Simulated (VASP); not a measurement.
# AgB2 (P6/mmm) in VASP: a series of runs

Runs on AgB2. Level: r2SCAN. Tasks: single point.

All numbers are computed with VASP 6.6.1; they aren't measurements. Logs are shortened: lines on timing, memory, paths and dates and some standing lists are left out, and cuts for length are marked.

## (1) The crystal as given

Symmetry: P6/mmm, No. 191, hexagonal system. Conventional cell: a = 3.000 Å, b = 3.000 Å, c = 3.240 Å, α = 90.00°, β = 90.00°, γ = 120.00°. Ag (site symmetry 6/mmm) is surrounded by 12 B at 2.37 Å. B (site symmetry -6m2) is surrounded by 3 B at 1.73 Å.

## (2) Single point, r2SCAN

File INCAR:

```
SYSTEM = AgB2
PREC = Low
ENCUT = 520
EDIFF = 1E-6
ISMEAR = 0
SIGMA = 0.05
LREAL = .False.
LASPH = .True.
NELM = 100
ALGO = Normal
ISIF = 2
LWAVE = .False.
LCHARG = .False.
METAGGA = R2SCAN
LMIXTAU = .True.
ADDGRID = .False.
```

File KPOINTS:

```
regular mesh
0
Gamma
  6 6 5
  0 0 0
```

File POSCAR:

```
AgB2
1.0
    3.0000000000      0.0000000000      0.0000000000
   -1.5000000000      2.5980762114      0.0000000000
    0.0000000000      0.0000000000      3.2400000000
Ag B
1 2
Direct
    0.0000000000      0.0000000000      0.0000000000
    0.6666666667      0.3333333333      0.5000000000
    0.3333333333      0.6666666667      0.5000000000
```

Potentials or basis: VASP PAW PBE potentials, release 64 (Ag, B).

Run with:

```
> cat potpaw_PBE.64/Ag/POTCAR potpaw_PBE.64/B/POTCAR > POTCAR
> mpirun -np 1 vasp_std > vasp.out
```

OUTCAR:

```text
SYSTEM = AgB2
   PREC = Low
   ENCUT = 520
   EDIFF = 1E-6
   ISMEAR = 0
   LREAL = .False.
   LASPH = .True.
   NELM = 100
   ISIF = 2
   METAGGA = R2SCAN

 Found     21 irreducible k-points:

 Following reciprocal coordinates:
            Coordinates               Weight
  0.000000  0.000000  0.000000      1.000000
  0.166667 -0.000000  0.000000      6.000000
  0.333333  0.000000  0.000000      6.000000
  0.500000 -0.000000  0.000000      3.000000
  0.166667  0.166667  0.000000      6.000000
  0.333333  0.166667  0.000000     12.000000
   k-points           NKPTS =     21   k-points in BZ     NKDIM =     21   number of bands    NBANDS=     12
   number of dos      NEDOS =    301   number of ions     NIONS =      3
   total plane-waves  NPLWV =   5832
   dimension x,y,z NGX =    18 NGY =   18 NGZ =   18
   dimension x,y,z NGXF=    18 NGYF=   18 NGZF=   18
   ions per type =               1   2
   NGX,Y,Z   is equivalent  to a cutoff of   9.97,  9.97,  9.24 a.u.
   NGXF,Y,Z  is equivalent  to a cutoff of   9.97,  9.97,  9.24 a.u.
 SYSTEM =  AgB2
   PREC   = low       normal or accurate (medium, high low for compatibility)
   ISTART =      0    job   : 0-new  1-cont  2-samecut
   ICHARG =      2    charge: 1-file 2-atom 10-const
   ISPIN  =      1    spin polarized calculation?
   LNONCOLLINEAR =      F non collinear calculations
   LSORBIT =      F    spin-orbit coupling
   LASPH  =      T    aspherical Exc in radial PAW
   ENCUT  =  520.0 eV  38.22 Ry    6.18 a.u.   5.58  5.58  6.02*2*pi/ulx,y,z
   NELM   =    100;   NELMIN=  2; NELMDL= -5     # of ELM steps
   EDIFF  = 0.1E-05   stopping-criterion for ELM
   LREAL  =      F    real-space projection
   EDIFFG = 0.1E-04   stopping-criterion for IOM
   NSW    =      0    number of steps for IOM
   IBRION =     -1    ionic relax: 0-MD 1-quasi-New 2-CG
   NFREE  =      0    steps in history (QN), initial steepest desc. (CG)
   ISIF   =      2    stress and relaxation
   ISYM   =      2    0-nonsym 1-usesym 2-fastsym
   POTIM  = 0.5000    time-step for ionic-motion
   TEBEG  =    0.0;   TEEND  =   0.0 temperature during run
   PSTRESS=    0.0 pullay stress
   NELECT =      17.0000    total number of electrons
   NUPDOWN=      -1.0000    fix difference up-down
   EMIN   =  10.00;   EMAX   =-10.00  energy-range for DOS
   EFERMI =   0.00;   METHOD = LEGACY
   ISMEAR =     0;   SIGMA  =   0.05  broadening in eV -4-tet -1-fermi 0-gaus
   EFERMI_NEDOS =   21; number of points for ismear=-14 and -15
   IALGO  =     38    algorithm
   IMIX   =      4    mixing-type and parameters
     AMIX     =   0.40;   BMIX     =  1.00
     AMIX_MAG =   1.60;   BMIX_MAG =  1.00
  volume/ion in A,a.u.               =       8.42        56.81
  Fermi-wavevector in a.u.,A,eV,Ry     =   1.434779  2.711340 28.008838  2.058591
  Thomas-Fermi vector in A             =   2.554150
   LORBIT       =      0    0 simple, 1 ext, 2 COOP (PROOUT), +10 PAW based schemes
   METAGGA = R2SCAN    functional components
   LHFCALC =     F    Hartree Fock is set to
   AEXX    =    0.0000 exact exchange contribution
   IVDW    =     0    specifies the selected vdW correction
   LEPSILON=     F    determine dielectric tensor
   LRPA    =     F    only Hartree local field effects (RPA)
 non-spin polarized calculation
 Gauss-broadening in eV      SIGMA  =   0.05
  energy-cutoff  :      520.00
  volume of cell :       25.25
 maximum number of plane-waves:       697
   NGX = 11   NGY = 11   NGZ = 13

 number of electron      16.9999909 magnetization

 Free energy of the ion-electron system (eV)
  ---------------------------------------------------
  ext. energy  EPLUGINS =         0.00000000
  ---------------------------------------------------
  free energy    TOTEN  =       -33.16351848 eV

  energy without entropy =      -33.16008081  energy(sigma->0) =      -33.16179964

 E-fermi :  10.6912     XC(G=0): -14.2505

 val. band max:       10.6666955567   @ k =   0.1667  -0.0000   0.4000
 cond. band min:      10.7030446325   @ k =   0.5000  -0.0000   0.4000
 fundamental gap:      0.0363490758
 Fermi energy:        10.6911601423

 k-point     1 :       0.0000    0.0000    0.0000
  band No.  band energies     occupation
      1      -4.4471      2.00000
      2       3.2978      2.00000
      3       3.7395      2.00000
      4       3.7400      2.00000
      5       5.3673      2.00000
      6       5.3675      2.00000
      7       7.3724      2.00000
      8      11.8006      0.00000
      9      11.8008      0.00000
     10      16.5999      0.00000
     11      16.5999      0.00000
     12      16.7569      0.00000

 k-point     2 :       0.1667   -0.0000    0.0000
  band No.  band energies     occupation
      1      -3.8882      2.00000
      2       3.2817      2.00000
      3       3.5157      2.00000
      4       4.1002      2.00000
      5       4.3373      2.00000
      6       5.2876      2.00000
      7       9.0716      2.00000
      8       9.7220      2.00000
      9      10.2654      2.00000
     10      16.4691      0.00000
     11      17.6949      0.00000
     12      19.1190      0.00000

 k-point     3 :       0.3333    0.0000    0.0000
  band No.  band energies     occupation
      1      -2.3159      2.00000
      2       2.0921      2.00000
      3       3.3731      2.00000
      4       3.5671      2.00000
      5       5.0317      2.00000
      6       5.1317      2.00000
      7       7.5083      2.00000
      8       8.2873      2.00000
      9      11.8107      0.00000
     10      16.6992      0.00000
     11      17.0844      0.00000
     12      17.9652      0.00000

 k-point     4 :       0.5000   -0.0000    0.0000
  band No.  band energies     occupation
      1      -0.3469      2.00000
      2       0.2860      2.00000
      3       3.0484      2.00000
      4       3.2601      2.00000
      5       5.0556      2.00000
      6       5.8763      2.00000
      7       7.1526      2.00000
      8       7.1592      2.00000
      9      13.9077      0.00000
     10      15.2801      0.00000
     11      17.3398      0.00000
     12      17.4431      0.00000

 k-point     5 :       0.1667    0.1667    0.0000
  band No.  band energies     occupation
      1      -2.8175      2.00000
      2       2.6000      2.00000
      3       3.6485      2.00000
      4       3.6548      2.00000
      5       4.6578      2.00000
      6       5.0277      2.00000
      7       8.1060      2.00000
      8       8.2828      2.00000
      9      11.1429      0.00000
     10      17.0163      0.00000
     11      17.8543      0.00000
     12      19.2333      0.00000

 k-point     6 :       0.3333    0.1667    0.0000
  band No.  band energies     occupation
      1      -0.8809      2.00000
      2       1.3385      2.00000
      3       3.0571      2.00000
      4       3.2990      2.00000
      5       4.6636      2.00000
      6       5.5249      2.00000
      7       6.7566      2.00000
      8       7.1407      2.00000
      9      13.8145      0.00000
     10      16.0267      0.00000
     11      17.7580      0.00000
     12      19.2598      0.00000

 [... further k-points ...]
[... 5 lines left out ...]
  --------------------------------------------------------------------------------------
  -------------------------------------------------------------------------------------
  Total        6.6659739      6.6659739     12.0374470      0.0000000     -0.0000000      0.0000000
  in kB      422.9178708    422.9178708    763.7070871      0.0000000     -0.0000000      0.0000000
  external PRESSURE =     536.5142762 kB  Pullay stress =       0.0000000 kB

 VOLUME and BASIS-vectors are now :
 -----------------------------------------------------------------------------
  energy-cutoff  :      520.00
  volume of cell :       25.25
      direct lattice vectors                 reciprocal lattice vectors
     3.000000000  0.000000000  0.000000000     0.333333333  0.192450090  0.000000000
    -1.500000000  2.598076211  0.000000000     0.000000000  0.384900179  0.000000000
     0.000000000  0.000000000  3.240000000     0.000000000  0.000000000  0.308641975

 POSITION                                       TOTAL-FORCE (eV/Angst)
 -----------------------------------------------------------------------------------
      0.00000      0.00000      0.00000        -0.000000      0.000000     -0.000000
      1.50000      0.86603      1.62000         0.000000      0.000000      0.000000
     -0.00000      1.73205      1.62000        -0.000000     -0.000000     -0.000000
 -----------------------------------------------------------------------------------
    total drift:                                0.000000      0.000000     -0.000000

  FREE ENERGIE OF THE ION-ELECTRON SYSTEM (eV)
  ---------------------------------------------------
  free  energy   TOTEN  =       -33.1635184758 eV

  energy  without entropy=      -33.1600808141  energy(sigma->0) =      -33.16179964
```

Run time: 10 s. Hardware: 1 thread of Intel Xeon 6975P-C (Granite Rapids), shared host; peak memory 0.11 GiB.

The run converged, but some of its settings lie outside the range that counts as converged, so its numbers aren't taken as properties of the crystal.

Results:

| Property | Result |
| --- | --- |
| Free energy | -33.1635 eV |
| Pressure | 53.7 GPa |
| Band gap on the k mesh | none (metal or under the smearing width) |

Caveat: the k mesh is coarse (spacing up to 0.40 Å⁻¹), so the values aren't converged; the pressure on the cell as given is tens of GPa; the PAW data sets were made with another functional, which shifts forces and pressure a little.

## (3) Single point, r2SCAN

INCAR is that of step 2.

KPOINTS is that of step 2.

File POSCAR:

```
AgB2
1.0
    3.0000000000      0.0000000000      0.0000000000
   -1.5000000000      2.5980762114      0.0000000000
    0.0000000000      0.0000000000      3.2400000000
Ag B
1 2
Direct
    0.0172000000      0.0014340000     -0.0107780000
    0.6537670000      0.3220700000      0.4709270000
    0.3421410000      0.7037590000      0.5156140000
```

Potentials or basis: VASP PAW PBE potentials, release 64 (Ag, B).

Run with:

```
> cat potpaw_PBE.64/Ag/POTCAR potpaw_PBE.64/B/POTCAR > POTCAR
> mpirun -np 1 vasp_std > vasp.out
```

It took 28 s on 1 thread of Intel Xeon 6975P-C (Granite Rapids), shared host; peak memory 0.13 GiB.

These settings aren't checked as converged: the numbers below hold their error.

What came out:

| Item | Value |
| --- | --- |
| Free energy | -32.9778 eV |
| Pressure | 56.9 GPa |
| Largest force | 2.254 eV/Å |
| Band gap on the k mesh | none (metal or under the smearing width) |

Caveat: the k mesh is coarse (spacing up to 0.40 Å⁻¹), so the values aren't converged; the PAW data sets were made with another functional, which shifts forces and pressure a little.

## (4) Single point, r2SCAN

INCAR, as its differences from that of step 3:

```diff
@@ -1,3 +1,3 @@
 SYSTEM = AgB2
-PREC = Low
+PREC = Normal
 ENCUT = 520
```

KPOINTS is that of step 3.

File POSCAR:

```
AgB2
1.0
    3.0000000000      0.0000000000      0.0000000000
   -1.5000000000      2.5980762114      0.0000000000
    0.0000000000      0.0000000000      3.2400000000
Ag B
1 2
Direct
    0.0000000000      0.0000000000      0.0000000000
    0.6666666667      0.3333333333      0.5000000000
    0.3333333333      0.6666666667      0.5000000000
```

Run with:

```
> cat potpaw_PBE.64/Ag/POTCAR potpaw_PBE.64/B/POTCAR > POTCAR
> mpirun -np 1 vasp_std > vasp.out
```

It took 11 s on 1 thread of Intel Xeon 6975P-C (Granite Rapids), shared host; peak memory 0.12 GiB.

These settings aren't checked as converged: the numbers below hold their error.

What came out:

```yaml
Free_energy: -33.1666 eV
Pressure: 53.7 GPa
Band_gap_on_the_k_mesh: none (metal or under the smearing width)
```

Caveat: the k mesh is coarse (spacing up to 0.40 Å⁻¹), so the values aren't converged; the pressure on the cell as given is tens of GPa; the PAW data sets were made with another functional, which shifts forces and pressure a little.

## (5) Single point, r2SCAN

INCAR is that of step 4.

KPOINTS is that of step 4.

File POSCAR:

```
AgB2
1.0
    3.0000000000      0.0000000000      0.0000000000
   -1.5000000000      2.5980762114      0.0000000000
    0.0000000000      0.0000000000      3.2400000000
Ag B
1 2
Direct
    0.0172000000      0.0014340000     -0.0107780000
    0.6537670000      0.3220700000      0.4709270000
    0.3421410000      0.7037590000      0.5156140000
```

Run with:

```
> cat potpaw_PBE.64/Ag/POTCAR potpaw_PBE.64/B/POTCAR > POTCAR
> mpirun -np 1 vasp_std > vasp.out
```

It took 30 s on 1 thread of Intel Xeon 6975P-C (Granite Rapids), shared host; peak memory 0.14 GiB.

The run converged, but some of its settings lie outside the range that counts as converged, so its numbers aren't taken as properties of the crystal.

Results:

```yaml
Free_energy: -32.9786 eV
Pressure: 56.9 GPa
Largest_force: 2.263 eV/Å
Band_gap_on_the_k_mesh: none (metal or under the smearing width)
```

Caveat: the k mesh is coarse (spacing up to 0.40 Å⁻¹), so the values aren't converged; the PAW data sets were made with another functional, which shifts forces and pressure a little.
